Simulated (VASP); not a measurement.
# ScSi2 (P1) in VASP: single point with PBEsol

Aim: the single point of ScSi2 with PBEsol.

Everything below comes from runs of VASP 6.6.1. Logs are shortened: lines on timing, memory, paths and dates and some standing lists are left out, and cuts for length are marked.

### 1 The cell of the first run

The typed cell holds 3 atoms: a = 3.821 Å, b = 3.776 Å, c = 4.075 Å, α = 89.56°, β = 90.83°, γ = 121.24°.

### 2 Single point, PBEsol (atoms moved at random and the cell strained at random)

INCAR

```
  ALGO = Normal
  EDIFF = 1E-7
  ENCUT = 520
  GGA = PS
  ISIF = 2
  ISMEAR = 0
  LASPH = T
  LCHARG = T
  LELF = T
  LREAL = F
  LVHAR = T
  LWAVE = F
  NBANDS = 16
  NELM = 100
  PREC = Accurate
  SIGMA = 0.1
```

KPOINTS

```
k-points
0
Gamma
  12 12 10
```

POSCAR

```
ScSi2
1.0
    3.8210752539     -0.0278891902     -0.0278525902
   -1.9346903741      3.2423301053      0.0143383498
   -0.0294507000      0.0005031000      4.0752648000
Sc Si
1 2
Direct
    0.0091281686     -0.0083447650     -0.0027105943
    0.3389108589      0.6637452102      0.5014987080
    0.6519609725      0.3445995548      0.5012093023
```

Potentials or basis: VASP PAW PBE potentials, release 64 (Sc_sv, Si).

Started as:

```
> cat potpaw_PBE.64/Sc_sv/POTCAR potpaw_PBE.64/Si/POTCAR > POTCAR
> mpirun -np 1 vasp_std > vasp.out
```

OUTCAR:

```text
EDIFF = 1E-7
   ENCUT = 520
   GGA = PS
   ISIF = 2
   ISMEAR = 0
   LASPH = T
   LREAL = F
   NELM = 100
   PREC = Accurate

 ion  position               nearest neighbor table
   1  0.009  0.992  0.997-   3 2.91   3 2.92   3 2.93   3 2.93   2 2.96   2 2.96   2 2.97   2 2.99
                             2 2.99   2 3.02   3 3.08   3 3.14
   2  0.339  0.664  0.501-   3 2.09   3 2.20   3 2.25   1 2.96   1 2.96   1 2.97   1 2.99   1 2.99
                             1 3.02
   3  0.652  0.345  0.501-   2 2.09   2 2.20   2 2.25   1 2.91   1 2.92   1 2.93   1 2.93   1 3.08
                             1 3.14

  LATTYP: Found a triclinic cell.
 ALAT       =     5.5028980707
 B/A-ratio  =     0.7405863588
 C/A-ratio  =     1.1733729542
 COS(alpha) =     0.0003051361
 COS(beta)  =     0.5817807932
 COS(gamma) =     0.7357254579

  Lattice vectors:

 A1 = (  -1.8569341798,  -3.2149440151,  -4.0617505596)
 A2 = (   0.0294507000,  -0.0005031000,  -4.0752648000)
 A3 = (   0.0483054943,  -6.4567710204,  -0.0008241094)

Analysis of symmetry for initial positions (statically):
=====================================================================
 Subroutine PRICEL returns:
 Original cell was already a primitive cell.

 Routine SETGRP: Setting up the symmetry group for a
 triclinic supercell.

 Subroutine GETGRP returns: Found  1 space group operations
 (whereof  1 operations were pure point group operations)
 out of a pool of  2 trial point group operations.

The static configuration has the point symmetry C_1 .

Analysis of symmetry for dynamics (positions and initial velocities):
=====================================================================
 Subroutine PRICEL returns:
 Original cell was already a primitive cell.

 Routine SETGRP: Setting up the symmetry group for a
 triclinic supercell.

 Subroutine GETGRP returns: Found  1 space group operations
 (whereof  1 operations were pure point group operations)
 out of a pool of  2 trial point group operations.

The dynamic configuration has the point symmetry C_1 .

 Subroutine INISYM returns: Found  1 space group operations
 (whereof  1 operations are pure point group operations),
 and found     1 'primitive' translations

----------------------------------------------------------------------------------------

                                     Primitive cell

  volume of cell :      50.2667

  direct lattice vectors                    reciprocal lattice vectors
     3.821075254 -0.027889190 -0.027852590     0.262864905  0.156842525  0.001880282
    -1.934690374  3.242330105  0.014338350     0.002260778  0.309769267 -0.000021904
    -0.029450700  0.000503100  4.075264800     0.001788608 -0.000017940  0.245395756

  length of vectors
     3.821278539  3.775703503  4.075371245     0.306106307  0.309777518  0.245402274

  position of ions in fractional coordinates (direct lattice)
     0.009128169  0.991655235  0.997289406
     0.338910859  0.663745210  0.501498708
     0.651960972  0.344599555  0.501209302

  ion indices of the primitive-cell ions
   primitive index   ion index
                 1           1
                 2           2
                 3           3

----------------------------------------------------------------------------------------

 KPOINTS: k-points

Automatic generation of k-mesh.
 Grid dimensions read from file:
 generate k-points for:   12   12   10

 Generating k-lattice:

  Cartesian coordinates                     Fractional coordinates (reciprocal lattice)
     0.021905409  0.013070210  0.000156690     0.083333333 -0.000000000 -0.000000000
     0.000188398  0.025814106 -0.000001825     0.000000000  0.083333333 -0.000000000
     0.000178861 -0.000001794  0.024539576    -0.000000000  0.000000000  0.100000000

  Length of vectors
     0.025508859  0.025814793  0.024540227

  Shift w.r.t. Gamma in fractional coordinates (k-lattice)
     0.000000000  0.000000000  0.000000000

 Subroutine IBZKPT returns following result:
 ===========================================

 Found    724 irreducible k-points:

 Following reciprocal coordinates:
            Coordinates               Weight
  0.000000  0.000000  0.000000      1.000000
  0.083333 -0.000000  0.000000      2.000000
  0.166667 -0.000000  0.000000      2.000000
  0.250000  0.000000 -0.000000      2.000000
  0.333333  0.000000  0.000000      2.000000
  0.416667  0.000000 -0.000000      2.000000
[... 16 lines left out ...]
  0.250000  0.166667 -0.000000      2.000000
  0.333333  0.166667 -0.000000      2.000000
 [... further k-points ...]
   k-points           NKPTS =    724   k-points in BZ     NKDIM =    724   number of bands    NBANDS=     16
   number of dos      NEDOS =    301   number of ions     NIONS =      3
   total plane-waves  NPLWV =  23520
   dimension x,y,z NGX =    28 NGY =   28 NGZ =   30
   dimension x,y,z NGXF=    56 NGYF=   56 NGZF=   60
   ions per type =               1   2
   NGX,Y,Z   is equivalent  to a cutoff of  12.18, 12.33, 12.24 a.u.
   NGXF,Y,Z  is equivalent  to a cutoff of  24.36, 24.66, 24.48 a.u.
 SYSTEM =  unknown system
   PREC   = accura    normal or accurate (medium, high low for compatibility)
   ISTART =      0    job   : 0-new  1-cont  2-samecut
   ICHARG =      2    charge: 1-file 2-atom 10-const
   ISPIN  =      1    spin polarized calculation?
   LNONCOLLINEAR =      F non collinear calculations
   LSORBIT =      F    spin-orbit coupling
   LASPH  =      T    aspherical Exc in radial PAW
   ENCUT  =  520.0 eV  38.22 Ry    6.18 a.u.   7.11  7.02  7.58*2*pi/ulx,y,z
   NELM   =    100;   NELMIN=  2; NELMDL= -5     # of ELM steps
   EDIFF  = 0.1E-06   stopping-criterion for ELM
   LREAL  =      F    real-space projection
   EDIFFG = 0.1E-05   stopping-criterion for IOM
   NSW    =      0    number of steps for IOM
   IBRION =     -1    ionic relax: 0-MD 1-quasi-New 2-CG
   NFREE  =      0    steps in history (QN), initial steepest desc. (CG)
   ISIF   =      2    stress and relaxation
   ISYM   =      2    0-nonsym 1-usesym 2-fastsym
   POTIM  = 0.5000    time-step for ionic-motion
   TEBEG  =    0.0;   TEEND  =   0.0 temperature during run
   PSTRESS=    0.0 pullay stress
   NELECT =      19.0000    total number of electrons
   NUPDOWN=      -1.0000    fix difference up-down
   EMIN   =  10.00;   EMAX   =-10.00  energy-range for DOS
   EFERMI =   0.00;   METHOD = LEGACY
   ISMEAR =     0;   SIGMA  =   0.10  broadening in eV -4-tet -1-fermi 0-gaus
   EFERMI_NEDOS =   21; number of points for ismear=-14 and -15
   IALGO  =     38    algorithm
   IMIX   =      4    mixing-type and parameters
     AMIX     =   0.40;   BMIX     =  1.00
     AMIX_MAG =   1.60;   BMIX_MAG =  1.00
  volume/ion in A,a.u.               =      16.76       113.07
  Fermi-wavevector in a.u.,A,eV,Ry     =   1.183675  2.236822 19.062952  1.401087
  Thomas-Fermi vector in A             =   2.319905
   LORBIT       =      0    0 simple, 1 ext, 2 COOP (PROOUT), +10 PAW based schemes
   GGA     = PS    functional components
   LHFCALC =     F    Hartree Fock is set to
   AEXX    =    0.0000 exact exchange contribution
   IVDW    =     0    specifies the selected vdW correction
   LEPSILON=     F    determine dielectric tensor
   LRPA    =     F    only Hartree local field effects (RPA)
 non-spin polarized calculation
 Gauss-broadening in eV      SIGMA  =   0.10
  energy-cutoff  :      520.00
  volume of cell :       50.27
 maximum number of plane-waves:      1368
   NGX = 15   NGY = 15   NGZ = 15

 number of electron      19.0000003 magnetization

 Free energy of the ion-electron system (eV)
  ---------------------------------------------------
  ext. energy  EPLUGINS =         0.00000000
  ---------------------------------------------------
  free energy    TOTEN  =       -18.90978451 eV

  energy without entropy =      -18.90246502  energy(sigma->0) =      -18.90612477

 E-fermi :   7.9770     XC(G=0): -10.8406

 val. band max:        7.9760168175   @ k =  -0.2500   0.0833   0.4000
 cond. band min:       7.9772190450   @ k =   0.2500  -0.0000   0.3000
 fundamental gap:      0.0012022275
 Fermi energy:         7.9770234153

 k-point     1 :       0.0000    0.0000    0.0000
  band No.  band energies     occupation
      1     -41.7298      2.00000
      2     -20.4790      2.00000
      3     -20.4458      2.00000
      4     -20.4285      2.00000
      5      -5.2181      2.00000
      6       4.4014      2.00000
[... 8 lines left out ...]
     15      10.1622      0.00000
     16      10.3491      0.00000

 k-point     2 :       0.0833   -0.0000    0.0000
  band No.  band energies     occupation
      1     -41.7294      2.00000
      2     -20.4782      2.00000
      3     -20.4498      2.00000
      4     -20.4317      2.00000
      5      -5.1257      2.00000
      6       4.1490      2.00000
[... 8 lines left out ...]
     15      10.2972      0.00000
     16      10.5934      0.00000

 k-point     3 :       0.1667   -0.0000    0.0000
  band No.  band energies     occupation
      1     -41.7281      2.00000
      2     -20.4760      2.00000
      3     -20.4628      2.00000
      4     -20.4380      2.00000
      5      -4.8512      2.00000
      6       3.1429      2.00000
[... 8 lines left out ...]
     15      10.6913      0.00000
     16      11.4018      0.00000

 k-point     4 :       0.2500    0.0000   -0.0000
  band No.  band energies     occupation
      1     -41.7264      2.00000
      2     -20.4843      2.00000
      3     -20.4713      2.00000
      4     -20.4442      2.00000
      5      -4.4042      2.00000
      6       1.8553      2.00000
[... 8 lines left out ...]
     15      11.8440      0.00000
     16      12.2932      0.00000
[... 324 lines left out ...]
 k-point    22 :       0.1667    0.1667   -0.0000
  band No.  band energies     occupation
      1     -41.7253      2.00000
      2     -20.4880      2.00000
      3     -20.4697      2.00000
      4     -20.4564      2.00000
      5      -4.1166      2.00000
      6       1.6707      2.00000
[... 8 lines left out ...]
     15      11.2573      0.00000
     16      12.0033      0.00000

 k-point    23 :       0.2500    0.1667   -0.0000
  band No.  band energies     occupation
      1     -41.7239      2.00000
      2     -20.5049      2.00000
      3     -20.4672      2.00000
      4     -20.4615      2.00000
      5      -3.5241      2.00000
      6       0.6109      2.00000
[... 8 lines left out ...]
     15      11.8682      0.00000
     16      12.0106      0.00000

 k-point    24 :       0.3333    0.1667   -0.0000
  band No.  band energies     occupation
      1     -41.7229      2.00000
      2     -20.5158      2.00000
      3     -20.4673      2.00000
      4     -20.4638      2.00000
      5      -2.8497      2.00000
      6      -0.4045      2.00000
[... 8 lines left out ...]
     15      11.7944      0.00000
     16      12.3828      0.00000

 [... further k-points ...]

------------------------ aborting loop because EDIFF is reached ----------------------------------------

  FORCE on cell =-STRESS in cart. coord.  units (eV):
  Direction    XX          YY          ZZ          XY          YZ          ZX
  --------------------------------------------------------------------------------------
  -------------------------------------------------------------------------------------
  Total        5.3518367      4.2014565     -3.5493791     -2.0941828      0.0641904      0.0375151
  in kB      170.5820061    133.9153110   -113.1312938    -66.7490277      2.0459767      1.1957382
  external PRESSURE =      63.7886744 kB  Pullay stress =       0.0000000 kB

 VOLUME and BASIS-vectors are now :
 -----------------------------------------------------------------------------
  energy-cutoff  :      520.00
  volume of cell :       50.27
      direct lattice vectors                 reciprocal lattice vectors
     3.821075254 -0.027889190 -0.027852590     0.262864905  0.156842525  0.001880282
    -1.934690374  3.242330105  0.014338350     0.002260778  0.309769267 -0.000021904
    -0.029450700  0.000503100  4.075264800     0.001788608 -0.000017940  0.245395756

 POSITION                                       TOTAL-FORCE (eV/Angst)
 -----------------------------------------------------------------------------------
     -1.91304      3.21552      4.07818        -0.127727      0.077496      0.086217
     -0.00391      2.14288      2.04382        -1.761217      0.524856     -0.039729
      1.80974      1.09938      2.02934         1.888944     -0.602351     -0.046488
 -----------------------------------------------------------------------------------
    total drift:                                0.000072     -0.000022     -0.000009

  FREE ENERGIE OF THE ION-ELECTRON SYSTEM (eV)
  ---------------------------------------------------
  free  energy   TOTEN  =       -18.9097845136 eV

  energy  without entropy=      -18.9024650184  energy(sigma->0) =      -18.90612477
```

Run time: 4.7 min. Hardware: 1 thread of Intel Xeon 6975P-C (Granite Rapids), shared host; peak memory 0.62 GiB.

Results:

- Free energy: -18.9098 eV
- Pressure: 6.4 GPa
- Largest force: 1.983 eV/Å
- Band gap on the k mesh: zero (an odd number of electrons rules out a gap without spin polarisation)

Forces on the atoms (eV/Å):
```
Sc  -0.128  0.077  0.086
Si  -1.761  0.525 -0.040
Si   1.889 -0.602 -0.046
```

Stress tensor (GPa, compression positive):
```
 17.06  -6.67   0.12
 -6.67  13.39   0.20
  0.12   0.20 -11.31
```

Caveat: the cell differs from its parent crystal (atoms moved at random and the cell strained at random); the cell stands under pressure; the PAW data sets were made with another functional, which shifts forces and pressure a little.
